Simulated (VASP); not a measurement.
# MgAu (Pm-3m) in VASP: notebook

MgAu is run at these levels: r2SCAN; tasks: single point, relaxation of cell and atoms, relaxation of the atoms.

All numbers are computed with VASP 6.6.1; they aren't measurements. Logs are shortened: lines on timing, memory, paths and dates and some standing lists are left out, and cuts for length are marked.

### Step 1. The cell of the first run

The structure is cubic, space group Pm-3m (No. 221). The conventional cell has a = 3.336 Å, b = 3.336 Å, c = 3.336 Å, α = 90.00°, β = 90.00°, γ = 90.00°. Mg (site symmetry m-3m) has 8 Au at 2.89 Å and 6 Mg at 3.34 Å within 3.8 Å. Au (site symmetry m-3m) has 8 Mg at 2.89 Å and 6 Au at 3.34 Å within 3.8 Å.

### Step 2. Single point, r2SCAN

File POSCAR:

```
MgAu
1.0
    3.3357820200      0.0000000000      0.0000000000
    0.0000000000      3.3357820200      0.0000000000
    0.0000000000      0.0000000000      3.3357820200
Mg Au
1 1
Direct
    0.5000000000      0.5000000000      0.5000000000
    0.0000000000      0.0000000000      0.0000000000
```

File INCAR.step1:

```
PREC     = Accurate       # precision mode
ENCUT    = 660            # plane-wave cutoff, eV
ISMEAR   = -1             # smearing method
SIGMA    = 0.1            # smearing width, eV
LREAL    = False          # projectors in reciprocal space
LASPH    = True           # aspherical terms in the spheres
NELM     = 120            # most SCF steps
NBANDS   = 14             # bands
GGA      = PE             # functional
ALGO     = Normal         # electronic algorithm
EDIFF    = 1E-5           # SCF threshold, eV
LWAVE    = True           # write WAVECAR
LCHARG   = False          # write CHGCAR
GGA_COMPAT= False
```

File INCAR.step2:

```
PREC     = Accurate       # precision mode
ENCUT    = 660            # plane-wave cutoff, eV
EDIFF    = 1E-6           # SCF threshold, eV
ISMEAR   = -1             # smearing method
SIGMA    = 0.1            # smearing width, eV
LREAL    = False          # projectors in reciprocal space
LASPH    = True           # aspherical terms in the spheres
NELM     = 120            # most SCF steps
ALGO     = Normal         # electronic algorithm
ISIF     = 2              # what is computed and relaxed
LWAVE    = False          # write WAVECAR
LCHARG   = False          # write CHGCAR
METAGGA  = R2SCAN         # meta-GGA
LMIXTAU  = True         
NBANDS   = 14             # bands
ISTART   = 1            
GGA_COMPAT= False
```

File KPOINTS:

```
regular mesh
0
Gamma
  10 10 10
```

Potentials or basis: VASP PAW PBE potentials, release 64 (Mg, Au).

Command:

```sh
$ cat potpaw_PBE.64/Mg/POTCAR potpaw_PBE.64/Au/POTCAR > POTCAR
$ cp INCAR.step1 INCAR
$ mpirun -np 1 vasp_std > vasp.out
$ cp INCAR.step2 INCAR
$ mpirun -np 1 vasp_std > vasp.out
```

OUTCAR:

```text
PREC = Accurate
   ENCUT = 660
   EDIFF = 1E-6
   ISMEAR = -1
   LREAL = False
   LASPH = True
   NELM = 120
   ISIF = 2
   METAGGA = R2SCAN
   ISTART = 1

 ion  position               nearest neighbor table
   1  0.500  0.500  0.500-   2 2.89   2 2.89   2 2.89   2 2.89   2 2.89   2 2.89   2 2.89   2 2.89

   2  0.000  0.000  0.000-   1 2.89   1 2.89   1 2.89   1 2.89   1 2.89   1 2.89   1 2.89   1 2.89

  LATTYP: Found a simple cubic cell.
 ALAT       =     3.3357820200

  Lattice vectors:

 A1 = (   3.3357820200,   0.0000000000,   0.0000000000)
 A2 = (   0.0000000000,   3.3357820200,   0.0000000000)
 A3 = (   0.0000000000,   0.0000000000,   3.3357820200)

Analysis of symmetry for initial positions (statically):
=====================================================================
 Subroutine PRICEL returns:
 Original cell was already a primitive cell.

 Routine SETGRP: Setting up the symmetry group for a
 simple cubic supercell.

 Subroutine GETGRP returns: Found 48 space group operations
 (whereof 48 operations were pure point group operations)
 out of a pool of 48 trial point group operations.

The static configuration has the point symmetry O_h .

Analysis of symmetry for dynamics (positions and initial velocities):
=====================================================================
 Subroutine PRICEL returns:
 Original cell was already a primitive cell.

 Routine SETGRP: Setting up the symmetry group for a
 simple cubic supercell.

 Subroutine GETGRP returns: Found 48 space group operations
 (whereof 48 operations were pure point group operations)
 out of a pool of 48 trial point group operations.

The dynamic configuration has the point symmetry O_h .

 Subroutine INISYM returns: Found 48 space group operations
 (whereof 48 operations are pure point group operations),
 and found     1 'primitive' translations

----------------------------------------------------------------------------------------

                                     Primitive cell

  volume of cell :      37.1187

  direct lattice vectors                    reciprocal lattice vectors
     3.335782020  0.000000000  0.000000000     0.299779780  0.000000000  0.000000000
     0.000000000  3.335782020  0.000000000     0.000000000  0.299779780  0.000000000
     0.000000000  0.000000000  3.335782020     0.000000000  0.000000000  0.299779780

  length of vectors
     3.335782020  3.335782020  3.335782020     0.299779780  0.299779780  0.299779780

[... 89 lines left out ...]
   TEBEG  =    0.0;   TEEND  =   0.0 temperature during run
   PSTRESS=    0.0 pullay stress
   NELECT =      13.0000    total number of electrons
   NUPDOWN=      -1.0000    fix difference up-down
   EMIN   =  10.00;   EMAX   =-10.00  energy-range for DOS
   EFERMI =   0.00;   METHOD = LEGACY
   ISMEAR =    -1;   SIGMA  =   0.10  broadening in eV -4-tet -1-fermi 0-gaus
   EFERMI_NEDOS =   21; number of points for ismear=-14 and -15
   IALGO  =     38    algorithm
   IMIX   =      4    mixing-type and parameters
     AMIX     =   0.40;   BMIX     =  1.00
     AMIX_MAG =   1.60;   BMIX_MAG =  1.00
  volume/ion in A,a.u.               =      18.56       125.24
  Fermi-wavevector in a.u.,A,eV,Ry     =   1.153962  2.180673 18.117912  1.331629
  Thomas-Fermi vector in A             =   2.290602
   LORBIT       =      0    0 simple, 1 ext, 2 COOP (PROOUT), +10 PAW based schemes
   METAGGA = R2SCAN    functional components
   LHFCALC =     F    Hartree Fock is set to
   AEXX    =    0.0000 exact exchange contribution
   IVDW    =     0    specifies the selected vdW correction
   LEPSILON=     F    determine dielectric tensor
   LRPA    =     F    only Hartree local field effects (RPA)
 non-spin polarized calculation
  energy-cutoff  :      660.00
  volume of cell :       37.12
 maximum number of plane-waves:      1472
 NGX is ok and might be reduce to    28
   NGX = 13   NGY = 13   NGZ = 13

 number of electron      13.0000002 magnetization

 Free energy of the ion-electron system (eV)
  ---------------------------------------------------
  ext. energy  EPLUGINS =         0.00000000
  ---------------------------------------------------
  free energy    TOTEN  =       -55.97177545 eV

  energy without entropy =      -55.95776201  energy(sigma->0) =      -55.96476873

 E-fermi :   6.0406     XC(G=0): -11.4704

 val. band max:        5.9729711257   @ k =   0.5000   0.5000   0.3000
 cond. band min:       6.1024110330   @ k =   0.3000   0.0000   0.0000
 fundamental gap:      0.1294399073
 Fermi energy:         6.0405726404

 k-point     1 :       0.0000    0.0000    0.0000
  band No.  band energies     occupation
      1      -3.0235      2.00000
      2       0.3205      2.00000
      3       0.3205      2.00000
      4       1.9389      2.00000
      5       1.9389      2.00000
      6       1.9389      2.00000
      7      11.6201      0.00000
      8      11.6201      0.00000
      9      11.6201      0.00000
     10      15.1413      0.00000
     11      15.1413      0.00000
     12      16.3034      0.00000
     13      24.1026      0.00000
     14      24.1026      0.00000
[... 377 lines left out ...]
      1      -1.4292      2.00000
      2       0.6099      2.00000
      3       0.9104      2.00000
      4       1.4088      2.00000
      5       1.5319      2.00000
      6       1.8545      2.00000
      7       6.4482      0.03338
      8      11.9638      0.00000
      9      11.9704      0.00000
     10      15.4419      0.00000
     11      18.1435      0.00000
     12      18.5816      0.00000
     13      19.7721      0.00000
     14      22.0340      0.00000

 [... further k-points ...]

------------------------ aborting loop because EDIFF is reached ----------------------------------------

  FORCE on cell =-STRESS in cart. coord.  units (eV):
  Direction    XX          YY          ZZ          XY          YZ          ZX
  --------------------------------------------------------------------------------------
  -------------------------------------------------------------------------------------
  Total       -1.1906585     -1.1906585     -1.1906585      0.0000000     -0.0000000      0.0000000
  in kB      -51.3931010    -51.3931010    -51.3931010      0.0000000     -0.0000000      0.0000000
  external PRESSURE =     -51.3931010 kB  Pullay stress =       0.0000000 kB

 VOLUME and BASIS-vectors are now :
 -----------------------------------------------------------------------------
  energy-cutoff  :      660.00
  volume of cell :       37.12
      direct lattice vectors                 reciprocal lattice vectors
     3.335782020  0.000000000  0.000000000     0.299779780  0.000000000  0.000000000
     0.000000000  3.335782020  0.000000000     0.000000000  0.299779780  0.000000000
     0.000000000  0.000000000  3.335782020     0.000000000  0.000000000  0.299779780

 POSITION                                       TOTAL-FORCE (eV/Angst)
 -----------------------------------------------------------------------------------
      1.66789      1.66789      1.66789         0.000000      0.000000      0.000000
      0.00000      0.00000      0.00000         0.000000      0.000000      0.000000
 -----------------------------------------------------------------------------------
    total drift:                               -0.000000     -0.000000     -0.000000

  FREE ENERGIE OF THE ION-ELECTRON SYSTEM (eV)
  ---------------------------------------------------
  free  energy   TOTEN  =       -55.9717754524 eV

  energy  without entropy=      -55.9577620141  energy(sigma->0) =      -55.96476873
```

OSZICAR.step1:

```text
N       E                     dE             d eps       ncg     rms          rms(c)
DAV:   1     0.598976363338E+02    0.59898E+02   -0.64948E+03  1576   0.941E+02
DAV:   2    -0.512455239999E+01   -0.65022E+02   -0.58917E+02  1868   0.177E+02
DAV:   3    -0.646146755250E+01   -0.13369E+01   -0.13326E+01  1970   0.246E+01
DAV:   4    -0.646684197100E+01   -0.53744E-02   -0.53742E-02  1880   0.186E+00
DAV:   5    -0.646689315650E+01   -0.51186E-04   -0.51186E-04  2012   0.191E-01    0.501E+00
DAV:   6    -0.599909803138E+01    0.46780E+00   -0.20356E+00  1730   0.110E+01    0.257E+00
DAV:   7    -0.597750663111E+01    0.21591E-01   -0.22051E-02  1766   0.130E+00    0.144E+00
DAV:   8    -0.596523656514E+01    0.12270E-01   -0.75755E-03  1766   0.610E-01    0.108E-01
DAV:   9    -0.596524241739E+01   -0.58523E-05   -0.19689E-04  1982   0.922E-02    0.544E-02
DAV:  10    -0.596524452664E+01   -0.21092E-05   -0.10026E-05  1502   0.306E-02
   1 F= -.59652445E+01 E0= -.59571326E+01  d E =-.162238E-01
```

Run time: 2 min. Hardware: 1 thread of Oxide Virtual Turin-like, shared host; peak memory 0.17 GiB.

What came out:

```
Free energy            : -55.9718 eV
Pressure               : -5.1 GPa
Band gap on the k mesh : zero (an odd number of electrons rules out a gap without spin polarisation)
```

Levels at points of the mesh, in eV from the Fermi level:
| k point | band 2 | band 3 | band 4 | band 5 | band 6 | band 7 | band 8 | band 9 | band 10 | band 11 |
| --- | --- | --- | --- | --- | --- | --- | --- | --- | --- | --- |
| (0.00, 0.00, 0.00) | -5.72 | -5.72 | -4.10 | -4.10 | -4.10 | 5.58 | 5.58 | 5.58 | 9.10 | 9.10 |
| (0.50, 0.00, 0.00) | -5.45 | -4.75 | -4.75 | -4.12 | -4.02 | -2.69 | 7.94 | 8.73 | 8.73 | 11.95 |
| (0.50, 0.50, 0.00) | -5.59 | -4.65 | -4.65 | -3.42 | -1.23 | -1.23 | -0.73 | 4.03 | 11.94 | 12.71 |
| (0.50, 0.50, 0.50) | -5.85 | -5.85 | -3.39 | -3.39 | 2.12 | 2.12 | 2.12 | 2.34 | 5.28 | 6.08 |

Caveat: the cell stands under tension; the PAW data sets were made with another functional, which shifts forces and pressure a little; spin-orbit coupling is left out, which moves the levels of the heavy elements.

(Continued in part 2 of 2.)

The gap in the log of VASP goes by the Fermi energy; the results here count the filled bands.